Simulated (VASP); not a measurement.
# KMnAs: how cutoff and mesh change the moments

How far do the magnetic moments of KMnAs depend on cutoff and mesh? The starting structure is a computed structure from the Materials Project. The reference starts from ferromagnetic moments.

Calculated with VASP 6.6.1; Kohn-Sham DFT with plane waves and PAW; PBEsol.

## (1) Set-up

It takes space group P4/nmm (No. 129, tetragonal). Conventional cell: a = 4.372 Å, b = 4.372 Å, c = 7.975 Å, α = 90.00°, β = 90.00°, γ = 90.00°. As has 4 Mn at 2.58 Å and 6 K at 3.40 to 4.13 Å and 4 As at 4.12 Å nearest. Nearest to Mn lie 4 As at 2.58 Å and 4 Mn at 3.09 Å and 4 K at 3.53 Å. Nearest to K lie 6 As at 3.40 to 4.13 Å and 4 Mn at 3.53 Å and 4 K at 3.94 Å. Farther neighbours are not listed.

## (2) Reference run

Input file INCAR:

```
SYSTEM = KMnAs
PREC = Accurate
ENCUT = 400
EDIFF = 1E-07
NELM = 200
ISMEAR = 1
SIGMA = 0.15
LREAL = .FALSE.
ALGO = Normal
GGA = PS
NBANDS = 42
ISPIN = 2
MAGMOM = 0 0 4.8 4.8 0 0
LASPH = .TRUE.
LMAXMIX = 4
LORBIT = 11
LWAVE = .FALSE.
LCHARG = .FALSE.
KPAR = 8
```

Input file POSCAR:

```
KMnAs
1.0
    4.3718670000      0.0000000000      0.0000000000
    0.0000000000      4.3718670000      0.0000000000
    0.0000000000      0.0000000000      7.9746310000
As Mn K
2 2 2
Direct
    0.0000000000      0.5000000000      0.8292650000
    0.5000000000      0.0000000000      0.1707350000
    0.0000000000      0.0000000000      0.0000000000
    0.5000000000      0.5000000000      0.0000000000
    0.0000000000      0.5000000000      0.3471420000
    0.5000000000      0.0000000000      0.6528580000
```

Input file KPOINTS:

```
Automatic mesh
0
Gamma
8 8 4
0 0 0
```

PAW data sets: As, Mn_pv and K_sv (PBE family, release 64).

Launch:

```console
mpirun -np 8 vasp_std
```

Log:

```text
[banner, memory and clock lines left out]
running    8 mpi-ranks, on    1 nodes
 distrk:  each k-point on    1 cores,    8 groups
 distr:  one band on    1 cores,    1 groups

 POSCAR found type information on POSCAR AsMnK
 POSCAR found :  3 types and       6 ions
|                                                                             |
|           W    W    AA    RRRRR   N    N  II  N    N   GGGG   !!!           |
|           W    W   A  A   R    R  NN   N  II  NN   N  G    G  !!!           |
|           W    W  A    A  R    R  N N  N  II  N N  N  G       !!!           |
|           W WW W  AAAAAA  RRRRR   N  N N  II  N  N N  G  GGG   !            |
|           WW  WW  A    A  R   R   N   NN  II  N   NN  G    G                |
|           W    W  A    A  R    R  N    N  II  N    N   GGGG   !!!           |
|                                                                             |
|     For optimal performance we recommend to set                             |
|       NCORE = 2 up to number-of-cores-per-socket                            |
|     NCORE specifies how many cores store one orbital (NPAR=cpu/NCORE).      |
|     This setting can greatly improve the performance of VASP for DFT.       |
|     The default, NCORE=1 might be grossly inefficient on modern             |
|     multi-core architectures or massively parallel machines. Do your        |
|     Unfortunately you need to use the default for GW and RPA                |
|     calculations (for HF NCORE is supported but not extensively tested      |
|     yet).                                                                   |
|                                                                             |

|                                                                             |
|               ----> ADVICE to this user running VASP <----                  |
|                                                                             |
|     You enforced a specific xc type in the INCAR file but a different       |
|     [... a line on the potential file left out ...]
|     I HOPE YOU KNOW WHAT YOU ARE DOING!                                     |
|                                                                             |

 LDA part: xc-table for (Slater+PW92), standard interpolation
 POSCAR, INCAR and KPOINTS ok, starting setup
 FFT: planning ... GRIDC
 FFT: planning ... GRID_SOFT
 FFT: planning ... GRID
 WAVECAR not read
 entering main loop
       N       E                     dE             d eps       ncg     rms          rms(c)
DAV:   1     0.428236031051E+03    0.42824E+03   -0.23856E+04  8424   0.102E+03
DAV:   2    -0.528394355978E+01   -0.43352E+03   -0.41417E+03  7878   0.333E+02
DAV:   3    -0.347295402896E+02   -0.29446E+02   -0.29026E+02 10788   0.864E+01
DAV:   4    -0.356771034655E+02   -0.94756E+00   -0.93743E+00 10624   0.117E+01
DAV:   5    -0.357109908095E+02   -0.33887E-01   -0.33877E-01 10920   0.178E+00    0.163E+01
DAV:   6    -0.344147952371E+02    0.12962E+01   -0.17870E+01  8522   0.326E+01    0.158E+01
DAV:   7    -0.328746348892E+02    0.15402E+01   -0.80907E+00  8804   0.233E+01    0.690E+00
DAV:   8    -0.329227724286E+02   -0.48138E-01   -0.72774E-01  9196   0.430E+00    0.387E+00
DAV:   9    -0.328976930857E+02    0.25079E-01   -0.39426E-01  9118   0.329E+00    0.180E+00
DAV:  10    -0.329032613690E+02   -0.55683E-02   -0.73834E-02 10540   0.155E+00    0.712E-01
DAV:  11    -0.329048486963E+02   -0.15873E-02   -0.33818E-02  8974   0.913E-01    0.324E-01
DAV:  12    -0.329049738304E+02   -0.12513E-03   -0.43224E-03  9332   0.399E-01    0.114E-01
DAV:  13    -0.329049860221E+02   -0.12192E-04   -0.42433E-04  9826   0.914E-02    0.667E-02
DAV:  14    -0.329050432552E+02   -0.57233E-04   -0.11121E-04  9726   0.466E-02    0.184E-02
DAV:  15    -0.329050453827E+02   -0.21274E-05   -0.67336E-06  9298   0.154E-02    0.652E-03
DAV:  16    -0.329050467808E+02   -0.13981E-05   -0.89584E-07  8308   0.529E-03    0.381E-03
DAV:  17    -0.329050471807E+02   -0.39983E-06   -0.10325E-06  7652   0.430E-03    0.130E-03
DAV:  18    -0.329050472284E+02   -0.47698E-07   -0.10879E-07  7018   0.174E-03
   1 F= -.32905047E+02 E0= -.32905423E+02  d E =0.112695E-02  mag=     8.1082
```

Elapsed: 67 s, on 8 MPI ranks of Intel Xeon Platinum 8375C at 2.90GHz (Ice Lake), shared host; peak memory 3.5 GiB.

Lines that name or quote the potential files are left out of all logs, and their timing lines are given in words.

OUTCAR, selected parts (step 2):

```text
ion  position               nearest neighbor table
   1  0.000  0.500  0.829-   3 2.58   4 2.58   3 2.58   4 2.58
   2  0.500  0.000  0.171-   3 2.58   4 2.58   4 2.58   3 2.58
   3  0.000  0.000  0.000-   1 2.58   2 2.58   1 2.58   2 2.58   4 3.09   4 3.09   4 3.09   4 3.09

  LATTYP: Found a simple tetragonal cell.
 ALAT       =     4.3718670000
 C/A-ratio  =     1.8240790491

 Subroutine GETGRP returns: Found 16 space group operations
 (whereof  8 operations were pure point group operations)

The static configuration has the point symmetry D_2d.
 The point group associated with its full space group is D_4h.

 Found     45 irreducible k-points:

   k-points           NKPTS =     45   k-points in BZ     NKDIM =     45   number of bands    NBANDS=     42

   dimension x,y,z NGX =    30 NGY =   30 NGZ =   54
   dimension x,y,z NGXF=    60 NGYF=   60 NGZF=  108

   ENCUT  =  400.0 eV  29.40 Ry    5.42 a.u.   7.13  7.13 13.00*2*pi/ulx,y,z

   NELECT =      54.0000    total number of electrons

 k-points in reciprocal lattice and weights: Automatic mesh
   0.00000000  0.00000000  0.00000000       0.004
   0.12500000  0.00000000  0.00000000       0.016
   0.25000000  0.00000000  0.00000000       0.016
   0.37500000  0.00000000  0.00000000       0.016
   0.50000000  0.00000000  0.00000000       0.008
   0.12500000  0.12500000  0.00000000       0.016
   0.25000000  0.12500000  0.00000000       0.031
   0.37500000  0.12500000  0.00000000       0.031
   0.50000000  0.12500000  0.00000000       0.016
[...]
0.50000000  0.37500000  0.50000000       0.016
   0.50000000  0.50000000  0.50000000       0.004

 average (electrostatic) potential at core
       1 -50.7143       2 -50.7143       3 -71.2003       4 -71.2003       5 -34.8746
       6 -34.8746

 E-fermi :   3.2994

 spin component 1
 k-point     1 :       0.0000    0.0000    0.0000
  band No.  band energies     occupation
    ...
     25       1.3653      1.00000
     26       1.4502      1.00000
     27       1.8918      1.00000
     28       1.8918      1.00000
     29       2.0396      1.00000
     30       3.5190     -0.02923
     31       3.5878     -0.01018
     32       4.4175     -0.00000
     33       4.4175     -0.00000
     34       5.0706     -0.00000
    ...

 k-point     2 :       0.1250    0.0000    0.0000
  band No.  band energies     occupation
    ...
     26       1.3909      1.00000
     27       1.5593      1.00000
     28       1.6261      1.00000
     29       2.3609      1.00000
     30       3.2297      0.84993
     31       3.6099     -0.00634
     32       4.3489     -0.00000
     33       4.5049     -0.00000
     34       5.3259     -0.00000
     35       6.0169     -0.00000
    ...

 k-point     3 :       0.2500    0.0000    0.0000
  band No.  band energies     occupation
    ...
     26       1.2175      1.00000
     27       1.3291      1.00000
     28       1.3405      1.00000
     29       2.7646      1.00000
     30       2.7807      1.00001
     31       3.5477     -0.02053
     32       4.1628     -0.00000
     33       4.9243     -0.00000
     34       5.6911     -0.00000
     35       5.8108     -0.00000
    ...

 k-point     4 :       0.3750    0.0000    0.0000
  band No.  band energies     occupation
    ...
     27       1.0683      1.00000
     28       1.2176      1.00000
     29       2.5851      1.00000
     30       3.1982      0.95070
     31       3.1990      0.94871
     32       3.8973     -0.00000
     33       5.5638     -0.00000
     34       5.6411     -0.00000
     35       6.1392     -0.00000
     36       6.2153     -0.00000
    ...

 k-point     5 :       0.5000    0.0000    0.0000
  band No.  band energies     occupation
    ...
     26       0.8008      1.00000
     27       1.0642      1.00000
     28       1.0642      1.00000
     29       2.7735      1.00000
     30       2.7735      1.00000
     31       3.5748     -0.01309
     32       3.5748     -0.01309
     33       5.8041     -0.00000
     34       5.8041     -0.00000
     35       6.2670     -0.00000
    ...

 k-point     6 :       0.1250    0.1250    0.0000
  band No.  band energies     occupation
    ...
     26       1.3518      1.00000
     27       1.3644      1.00000
     28       1.5955      1.00000
     29       2.2888      1.00000
     30       3.1683      1.00670
     31       3.5960     -0.00860
     32       3.7919     -0.00002
     33       4.8951     -0.00000
     34       5.6139     -0.00000
     35       6.3477      0.00000
    ...

  Total       -2.6862675     -2.6862675     -2.0231672      0.0000000      0.0000000      0.0000000
  in kB      -28.2367927    -28.2367927    -21.2665915      0.0000000      0.0000000      0.0000000
  external PRESSURE =     -25.9133923 kB  Pullay stress =       0.0000000 kB

  energy-cutoff  :      400.00
  volume of cell :      152.42
      direct lattice vectors                 reciprocal lattice vectors
     4.371867000  0.000000000  0.000000000     0.228735229  0.000000000  0.000000000
     0.000000000  4.371867000  0.000000000     0.000000000  0.228735229  0.000000000
     0.000000000  0.000000000  7.974631000     0.000000000  0.000000000  0.125397652

 POSITION                                       TOTAL-FORCE (eV/Angst)
 -----------------------------------------------------------------------------------
      0.00000      2.18593      6.61308         0.000000      0.000000      0.345003
      2.18593      0.00000      1.36155         0.000000      0.000000     -0.345003
      0.00000      0.00000      0.00000         0.000000     -0.000000      0.000000
      2.18593      2.18593      0.00000        -0.000000      0.000000      0.000000
      0.00000      2.18593      2.76833         0.000000      0.000000     -0.113765
      2.18593      0.00000      5.20630         0.000000      0.000000      0.113765
 -----------------------------------------------------------------------------------
    total drift:                                0.000000      0.000000     -0.000000

  FREE ENERGIE OF THE ION-ELECTRON SYSTEM (eV)
  ---------------------------------------------------
  free  energy   TOTEN  =       -32.9050472284 eV

  energy  without entropy=      -32.9061741830  energy(sigma->0) =      -32.90542288

 total charge
# of ion       s       p       d       tot
------------------------------------------
    1        1.212   1.548   0.029   2.790
    2        1.212   1.548   0.029   2.790
    3        0.277   6.215   4.988  11.480
    4        0.277   6.215   4.988  11.480
    5        1.969   5.557   0.039   7.565
    6        1.969   5.557   0.039   7.565
--------------------------------------------------
tot          6.916  26.642  10.111  43.668

 magnetization (x)
# of ion       s       p       d       tot
------------------------------------------
    1        0.005  -0.069   0.010  -0.054
    2        0.005  -0.069   0.010  -0.054
    3        0.037   0.039   3.606   3.682
    4        0.037   0.039   3.606   3.682
    5        0.004   0.006   0.009   0.019
    6        0.004   0.006   0.009   0.019
--------------------------------------------------
tot          0.093  -0.049   7.248   7.292

[... 6 further parts left out ...]
```

The PAW data sets were made with PBE, which is usual practice but a small mismatch for other functionals. At this level the cell is under a tension of 2.6 GPa, so at these settings it is away from equilibrium.

Reference: the moments inside the Mn spheres have a mean size of 3.68 μB, and the cell carries 8.11 μB, with no gap.

## (3) Run with a 4×4×2 mesh

Against step 2 the input has a 4×4×2 mesh (also changed: KPAR and NCORE).

Changes to INCAR since step 2:

```diff
@@ -18,2 +18,3 @@
 LCHARG = .FALSE.
-KPAR = 8
+KPAR = 4
+NCORE = 2
```

POSCAR is that of step 2.

Input file KPOINTS:

```
Automatic mesh
0
Gamma
4 4 2
0 0 0
```

Launch:

```console
mpirun -np 8 vasp_std
```

Log:

```text
[banner, memory and clock lines left out]
running    8 mpi-ranks, on    1 nodes
[...]
[... a notice as in an earlier step ...]

 LDA part: xc-table for (Slater+PW92), standard interpolation
 POSCAR, INCAR and KPOINTS ok, starting setup
[...]
entering main loop
       N       E                     dE             d eps       ncg     rms          rms(c)
DAV:   1     0.430070173597E+03    0.43007E+03   -0.23790E+04  2216   0.102E+03
DAV:   2    -0.442484156786E+01   -0.43450E+03   -0.41487E+03  2070   0.333E+02
DAV:   3    -0.346938594703E+02   -0.30269E+02   -0.29759E+02  2864   0.879E+01
DAV:   4    -0.356932084310E+02   -0.99935E+00   -0.98685E+00  2856   0.120E+01
[...]
DAV:  16    -0.329172411845E+02   -0.16551E-05   -0.10138E-06  2200   0.523E-03    0.420E-03
DAV:  17    -0.329172417523E+02   -0.56785E-06   -0.80685E-07  1936   0.375E-03    0.148E-03
DAV:  18    -0.329172418455E+02   -0.93132E-07   -0.11101E-07  1838   0.158E-03
   1 F= -.32917242E+02 E0= -.32915642E+02  d E =-.480019E-02  mag=     8.2092
```

The job ended after 17 s (8 MPI ranks; peak memory 1.6 GiB).

From OUTCAR (step 3):

```text
  Total       -2.6240033     -2.6240033     -1.8413613      0.0000000     -0.0000000      0.0000000
  in kB      -27.5823000    -27.5823000    -19.3555318      0.0000000     -0.0000000      0.0000000
  external PRESSURE =     -24.8400440 kB  Pullay stress =       0.0000000 kB

 POSITION                                       TOTAL-FORCE (eV/Angst)
 -----------------------------------------------------------------------------------
      0.00000      2.18593      6.61308        -0.000000      0.000000      0.282568
      2.18593      0.00000      1.36155        -0.000000     -0.000000     -0.282568
      0.00000      0.00000      0.00000        -0.000000     -0.000000      0.000000
      2.18593      2.18593      0.00000        -0.000000      0.000000      0.000000
      0.00000      2.18593      2.76833        -0.000000      0.000000     -0.110310
      2.18593      0.00000      5.20630         0.000000     -0.000000      0.110310
 -----------------------------------------------------------------------------------
    total drift:                                0.000000      0.000000     -0.000000

  FREE ENERGIE OF THE ION-ELECTRON SYSTEM (eV)
  ---------------------------------------------------
  free  energy   TOTEN  =       -32.9172418455 eV

  energy  without entropy=      -32.9124416574  energy(sigma->0) =      -32.91564178

 magnetization (x)
# of ion       s       p       d       tot
------------------------------------------
    1        0.004  -0.065   0.010  -0.050
    2        0.004  -0.065   0.010  -0.050
    3        0.037   0.041   3.629   3.707
    4        0.037   0.041   3.629   3.707
    5        0.004   0.007   0.009   0.020
    6        0.004   0.007   0.009   0.020
--------------------------------------------------
tot          0.090  -0.033   7.297   7.353

[... 1 part as in an earlier step ...]

[... 2 further parts left out ...]
[key lines of the parts left out:]
E-fermi :   3.2561
```

A 4×4×2 mesh: the moments inside the Mn spheres have a mean size of 3.71 μB, and the cell carries 8.21 μB, with no gap.

(Part 1 of 2 ends here.)

[Lines on the potential files, build, host, timing and source positions are cut from VASP's logs without a mark.]

[Logs are printed without paths, hosts, clocks, repeated set-up lines and the standing remarks that a program may print on its own settings, such as how far it seeks lower states.]

[Hosts, paths, dates, database ids (printed as entryN), source tags and the programs' standing remarks are cut or masked in the printed files.]
